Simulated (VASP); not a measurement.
La2O3 (a-type): the lattice constant a from VASP (plane waves, PAW) at several levels of theory. Static lattice.  The measured value holds thermal and zero-point effects that the static calculation lacks.

```tsv
level	lattice constant a (Å)	error against measurement
LDA	3.884	-1.3 %
PBEsol	3.905	-0.7 %
revPBE	3.957	+0.6 %
RPBE	3.963	+0.7 %
AM05	3.907	-0.7 %
PW91	3.939	+0.1 %
PBE-D3 (zero damping)	3.923	-0.3 %
PBE-D4	3.918	-0.4 %
optB88-vdW	3.941	+0.2 %
optB86b-vdW	3.929	-0.1 %
rev-vdW-DF2	3.930	-0.1 %
vdW-DF-cx	3.919	-0.4 %
```

Measured: 3.934 Å at 300 K (as given by Juan A. Santana et al., The Journal of Chemical Physics (2016), arXiv:1608.06321).

The cell of the LDA run:

Space group P-3m1 (No. 164); a = b = 3.8844 Å, c = 5.9502 Å, α = β = 90.00°, γ = 120.00°

```csv
atom,site,symmetry,x,y,z
La,2d,3m.,0.3333,0.6667,0.2439
O,1a,-3m.,0.0000,0.0000,0.0000
O,2d,3m.,0.6667,0.3333,0.3535
```

Only levels that ran to the end are used. Left out are those held back, those with too coarse a band path, GW runs whose mesh misses a band edge, hybrids' fits of cells that aren't cubic and levels without matching references; a question may draw on a part of the rest.

The compound is La2O3 in the a-type structure.
